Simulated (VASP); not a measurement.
# MnCdS2 in VASP: work function with PBE

Aim: the work function of MnCdS2 with PBE.

Program: VASP 6.6.1. These are calculated values, not measurements. Logs are shortened: lines on timing, memory, paths and dates and some standing lists are left out, and cuts for length are marked.

## (1) The cell of the first run

The cell holds a slab with vacuum, 8 atoms: a = 4.081 Å, b = 4.081 Å, c = 25.679 Å, α = 90.00°, β = 90.00°, γ = 120.00°.

## (2) Work function, PBE, collinear spin, ferromagnetic start (the (0 0 1) slab of MnCdS2, cut from the database cell, not relaxed)

INCAR reads:

```
ALGO = Fast
DIPOL = 0.5 0.5 0.502
EDIFF = 1E-6
ENCUT = 520
GGA = PE
IDIPOL = 3
ISIF = 2
ISMEAR = 0
ISPIN = 2
LASPH = T
LCHARG = T
LDIPOL = T
LELF = T
LMAXMIX = 4
LORBIT = 11
LREAL = F
LVACPOTAV = T
LVHAR = T
LWAVE = F
MAGMOM = 0 0 0 0 0 0 4 4
NELM = 100
PREC = Accurate
SIGMA = 0.05
```

KPOINTS reads:

```
k-points
0
Gamma
  8 8 1
```

POSCAR reads:

```
MnCdS2
1.0
    4.0810996571      0.0000000000      0.0000000000
   -2.0405498285      3.5343359784      0.0000000000
    0.0000000000      0.0000000000     25.6789247244
Cd S Mn
2 4 2
Direct
    0.6666666700      0.3333333400      0.2920683043
    0.6666666700      0.3333333400      0.5495680606
    0.0000000000      0.0000000000      0.3281199800
    0.6666666700      0.3333333400      0.4504319394
    0.0000000000      0.0000000000      0.5856197363
    0.6666666700      0.3333333400      0.7079316957
    0.0000000000      0.0000000000      0.4222999828
    0.0000000000      0.0000000000      0.6797997392
```

Potentials or basis: VASP PAW PBE potentials, release 64 (Cd, S, Mn_pv).

The run is started by

```console
$ cat potpaw_PBE.64/Cd/POTCAR potpaw_PBE.64/S/POTCAR potpaw_PBE.64/Mn_pv/POTCAR > POTCAR
$ mpirun -np 1 vasp_std > vasp.out
```

OUTCAR:

```text
EDIFF = 1E-6
   ENCUT = 520
   GGA = PE
   ISIF = 2
   ISMEAR = 0
   ISPIN = 2
   LASPH = T
   LORBIT = 11
   LREAL = F
   NELM = 100
   PREC = Accurate

 ion  position               nearest neighbor table
   1  0.667  0.333  0.292-   3 2.53   3 2.53   3 2.53
   2  0.667  0.333  0.550-   5 2.53   5 2.53   5 2.53   4 2.55
   3  0.000  0.000  0.328-   7 2.42   1 2.53   1 2.53   1 2.53
   4  0.667  0.333  0.450-   7 2.46   7 2.46   7 2.46   2 2.55
   5  0.000  0.000  0.586-   8 2.42   2 2.53   2 2.53   2 2.53
   6  0.667  0.333  0.708-   8 2.46   8 2.46   8 2.46
   7  0.000  0.000  0.422-   3 2.42   4 2.46   4 2.46   4 2.46
   8  0.000  0.000  0.680-   5 2.42   6 2.46   6 2.46   6 2.46

  LATTYP: Found a hexagonal cell.
 ALAT       =     4.0810996571
 C/A-ratio  =     6.2921582127

  Lattice vectors:

 A1 = (   4.0810996571,   0.0000000000,   0.0000000000)
 A2 = (  -2.0405498285,   3.5343359784,   0.0000000000)
 A3 = (   0.0000000000,   0.0000000000,  25.6789247244)

Analysis of symmetry for initial positions (statically):
=====================================================================
 Subroutine PRICEL returns:
 Original cell was already a primitive cell.

 Routine SETGRP: Setting up the symmetry group for a
 hexagonal supercell.

 Subroutine GETGRP returns: Found  6 space group operations
 (whereof  6 operations were pure point group operations)
 out of a pool of 24 trial point group operations.

The static configuration has the point symmetry C_3v.

Analysis of symmetry for dynamics (positions and initial velocities):
=====================================================================
 Subroutine PRICEL returns:
 Original cell was already a primitive cell.

 Routine SETGRP: Setting up the symmetry group for a
 hexagonal supercell.

 Subroutine GETGRP returns: Found  6 space group operations
 (whereof  6 operations were pure point group operations)
 out of a pool of 24 trial point group operations.

The dynamic configuration has the point symmetry C_3v.

Analysis of structural, dynamic, and magnetic symmetry:
=====================================================================
 Subroutine PRICEL returns:
 Original cell was already a primitive cell.

 Routine SETGRP: Setting up the symmetry group for a
 hexagonal supercell.

 Subroutine GETGRP returns: Found  6 space group operations
 (whereof  6 operations were pure point group operations)
 out of a pool of 24 trial point group operations.

The overall configuration has the point symmetry C_3v.

 Subroutine INISYM returns: Found  6 space group operations
 (whereof  6 operations are pure point group operations),
 and found     1 'primitive' translations

----------------------------------------------------------------------------------------

                                     Primitive cell

  volume of cell :     370.3922

  direct lattice vectors                    reciprocal lattice vectors
     4.081099657  0.000000000  0.000000000     0.245031997  0.141469290  0.000000000
    -2.040549829  3.534335978  0.000000000     0.000000000  0.282938579  0.000000000
     0.000000000  0.000000000 25.678924724     0.000000000  0.000000000  0.038942441

  length of vectors
     4.081099657  4.081099657 25.678924724     0.282938579  0.282938579  0.038942441

  position of ions in fractional coordinates (direct lattice)
     0.666666670  0.333333340  0.292068304
     0.666666670  0.333333340  0.549568061
     0.000000000  0.000000000  0.328119980
     0.666666670  0.333333340  0.450431939
     0.000000000  0.000000000  0.585619736
     0.666666670  0.333333340  0.707931696
     0.000000000  0.000000000  0.422299983
     0.000000000  0.000000000  0.679799739

  ion indices of the primitive-cell ions
   primitive index   ion index
                 1           1
                 2           2
                 3           3
                 4           4
                 5           5
                 6           6
                 7           7
                 8           8

[... 46 lines left out ...]
 SYSTEM =  unknown system
   PREC   = accura    normal or accurate (medium, high low for compatibility)
   ISTART =      0    job   : 0-new  1-cont  2-samecut
   ICHARG =      2    charge: 1-file 2-atom 10-const
   ISPIN  =      2    spin polarized calculation?
   LNONCOLLINEAR =      F non collinear calculations
   LSORBIT =      F    spin-orbit coupling
   LASPH  =      T    aspherical Exc in radial PAW
   ENCUT  =  520.0 eV  38.22 Ry    6.18 a.u.   7.59  7.59 47.75*2*pi/ulx,y,z
   NELM   =    100;   NELMIN=  2; NELMDL= -5     # of ELM steps
   EDIFF  = 0.1E-05   stopping-criterion for ELM
   LREAL  =      F    real-space projection
   EDIFFG = 0.1E-04   stopping-criterion for IOM
   NSW    =      0    number of steps for IOM
   IBRION =     -1    ionic relax: 0-MD 1-quasi-New 2-CG
   NFREE  =      0    steps in history (QN), initial steepest desc. (CG)
   ISIF   =      2    stress and relaxation
   ISYM   =      2    0-nonsym 1-usesym 2-fastsym
   POTIM  = 0.5000    time-step for ionic-motion
   TEBEG  =    0.0;   TEEND  =   0.0 temperature during run
   PSTRESS=    0.0 pullay stress
   NELECT =      74.0000    total number of electrons
   NUPDOWN=      -1.0000    fix difference up-down
   EMIN   =  10.00;   EMAX   =-10.00  energy-range for DOS
   EFERMI =   0.00;   METHOD = LEGACY
   ISMEAR =     0;   SIGMA  =   0.05  broadening in eV -4-tet -1-fermi 0-gaus
   EFERMI_NEDOS =   21; number of points for ismear=-14 and -15
   IALGO  =     68    algorithm
   IMIX   =      4    mixing-type and parameters
     AMIX     =   0.40;   BMIX     =  1.00
     AMIX_MAG =   1.60;   BMIX_MAG =  1.00
  volume/ion in A,a.u.               =      46.30       312.44
  Fermi-wavevector in a.u.,A,eV,Ry     =   0.957043  1.808549 12.462002  0.915931
  Thomas-Fermi vector in A             =   2.086026
   LORBIT       =     11    0 simple, 1 ext, 2 COOP (PROOUT), +10 PAW based schemes
   GGA     = PE    functional components
   LHFCALC =     F    Hartree Fock is set to
   AEXX    =    0.0000 exact exchange contribution
   IVDW    =     0    specifies the selected vdW correction
   LEPSILON=     F    determine dielectric tensor
   LRPA    =     F    only Hartree local field effects (RPA)
 spin polarized calculation
 RMM-DIIS sequential band-by-band and
 Gauss-broadening in eV      SIGMA  =   0.05
  energy-cutoff  :      520.00
  volume of cell :      370.39
 maximum number of plane-waves:     10027
   NGX = 15   NGY = 15   NGZ = 95

 dipolmoment           0.000000      0.000000     -0.033633 electrons x Angstroem

 number of electron      74.0000054 magnetization       9.2144650

 dipolmoment           0.000000      0.000000      0.221285 electrons x Angstroem

 Free energy of the ion-electron system (eV)
  ---------------------------------------------------
  ext. energy  EPLUGINS =         0.00000000
  ---------------------------------------------------
  free energy    TOTEN  =       -39.18122080 eV

  energy without entropy =      -39.17695088  energy(sigma->0) =      -39.17908584

 E-fermi :  -0.6574     XC(G=0):  -5.2283

 val. band max:       -0.6707100583   @ k =   0.5000   0.0000   0.0000
 cond. band min:      -0.6525477725   @ k =   0.3750  -0.0000   0.0000
 fundamental gap:      0.0181622858
 Fermi energy:        -0.6573701775

 spin component 1

 k-point     1 :       0.0000    0.0000    0.0000
  band No.  band energies     occupation
      1     -51.4266      1.00000
      2     -51.4231      1.00000
      3     -51.4231      1.00000
      4     -50.8586      1.00000
      5     -50.8586      1.00000
      6     -50.8003      1.00000
[... 499 lines left out ...]
     47       3.9381      0.00000
     48       4.2944      0.00000
 Fermi energy:        -0.6573701775

 spin component 2

 k-point     1 :       0.0000    0.0000    0.0000
  band No.  band energies     occupation
      1     -46.9398      1.00000
      2     -46.8705      1.00000
      3     -46.8705      1.00000
      4     -46.4749      1.00000
      5     -46.4749      1.00000
      6     -46.3562      1.00000
[... 499 lines left out ...]
     47       4.1729      0.00000
     48       4.7751      0.00000

------------------------ aborting loop because EDIFF is reached ----------------------------------------

  FORCE on cell =-STRESS in cart. coord.  units (eV):
  Direction    XX          YY          ZZ          XY          YZ          ZX
  --------------------------------------------------------------------------------------
  -------------------------------------------------------------------------------------
  Total       -1.7548739     -1.7548739      0.2591009     -0.0000000     -0.0000000      0.0000000
  in kB       -7.5909236     -7.5909236      1.1207728     -0.0000000     -0.0000000      0.0000000
  external PRESSURE =      -4.6870248 kB  Pullay stress =       0.0000000 kB

 VOLUME and BASIS-vectors are now :
 -----------------------------------------------------------------------------
  energy-cutoff  :      520.00
  volume of cell :      370.39
      direct lattice vectors                 reciprocal lattice vectors
     4.081099657  0.000000000  0.000000000     0.245031997  0.141469290  0.000000000
    -2.040549829  3.534335978  0.000000000     0.000000000  0.282938579  0.000000000
     0.000000000  0.000000000 25.678924724     0.000000000  0.000000000  0.038942441

 POSITION                                       TOTAL-FORCE (eV/Angst)
 -----------------------------------------------------------------------------------
      2.04055      1.17811      7.50000         0.000000     -0.000000      0.084830
      2.04055      1.17811     14.11232        -0.000000     -0.000000      0.346836
      0.00000      0.00000      8.42577         0.000000     -0.000000     -0.068226
      2.04055      1.17811     11.56661        -0.000000     -0.000000     -0.517030
      0.00000      0.00000     15.03809         0.000000      0.000000     -0.079176
      2.04055      1.17811     18.17892         0.000000      0.000000     -0.508363
      0.00000      0.00000     10.84421         0.000000     -0.000000      0.180099
      0.00000      0.00000     17.45653        -0.000000     -0.000000      0.561031
 -----------------------------------------------------------------------------------
    total drift:                                0.000001     -0.000038     -0.001704

  FREE ENERGIE OF THE ION-ELECTRON SYSTEM (eV)
  ---------------------------------------------------
  free  energy   TOTEN  =       -39.1812207975 eV

  energy  without entropy=      -39.1769508791  energy(sigma->0) =      -39.17908584

 vacuum level on the upper side and lower side of the slab         5.458         2.680

 total charge

# of ion       s       p       d       tot
------------------------------------------
    1        0.474   0.253   9.553  10.280
    2        0.427   0.318   9.563  10.308
    3        1.342   2.380   0.000   3.721
    4        1.318   2.418   0.000   3.736
    5        1.326   2.404   0.000   3.730
    6        1.331   2.351   0.000   3.682
    7        0.253   6.191   4.912  11.356
    8        0.259   6.189   4.865  11.313
--------------------------------------------------
tot          6.730  22.504  28.892  58.126

 magnetization (x)

# of ion       s       p       d       tot
------------------------------------------
    1       -0.026  -0.003   0.002  -0.027
    2        0.012   0.011   0.005   0.028
    3       -0.004  -0.026   0.000  -0.030
    4        0.009   0.053   0.000   0.062
    5        0.008   0.021   0.000   0.029
    6        0.005  -0.020   0.000  -0.015
    7        0.041   0.052   4.169   4.261
    8        0.043   0.046   4.029   4.118
--------------------------------------------------
tot          0.088   0.134   8.205   8.427
```

Run time: 10 min. Hardware: 1 thread of Intel Xeon 6975P-C (Granite Rapids), shared host; peak memory 0.71 GiB.

Results:

| Item | Value |
| --- | --- |
| Free energy | -39.1812 eV |
| Largest force | 0.561 eV/Å |
| Band gap on the k mesh | none (metal or under the smearing width) |
| Net moment | 9.21 μB per cell |
| Site moments | Cd -0.03, +0.03; S -0.03, +0.06, +0.03, -0.01; Mn +4.26, +4.12 μB |
| Valence electrons inside the program's atomic spheres | Cd 10.28, 10.31; S 3.72, 3.74, 3.73, 3.68; Mn 11.36, 11.31 |
| Work function of the upper face | 6.12 eV |
| Work function of the lower face | 3.34 eV |

Forces in eV/Å, atoms in the order of the input:
```
Cd   0.000  0.000  0.085
Cd   0.000  0.000  0.347
S    0.000  0.000 -0.068
S    0.000  0.000 -0.517
S    0.000  0.000 -0.079
S    0.000  0.000 -0.508
Mn   0.000  0.000  0.180
Mn   0.000  0.000  0.561
```

Levels at points of the mesh, in eV from the Fermi level:
Spin up:
| k point | band 40 | band 41 | band 42 | band 43 | band 44 | band 45 |
| --- | --- | --- | --- | --- | --- | --- |
| (0.00, 0.00, 0.00) | -0.38 | 0.19 | 0.66 | 0.66 | 1.61 | 2.04 |
| (0.50, 0.00, 0.00) | -1.46 | -0.54 | -0.40 | 0.69 | 2.33 | 2.90 |
Spin down:
```tsv
k point	band 30	band 31	band 32	band 33	band 34	band 35
(0.00, 0.00, 0.00)	-1.84	-1.30	-1.30	-0.73	0.92	0.92
(0.50, 0.00, 0.00)	-2.20	-2.08	-1.32	-0.01	0.85	0.96
```

Caveat: semilocal functionals often make such compounds metallic where correlation or magnetic order opens a gap, which also shifts bond lengths; only a ferromagnetic start was run, and an antiferromagnetic order may lie lower in energy.
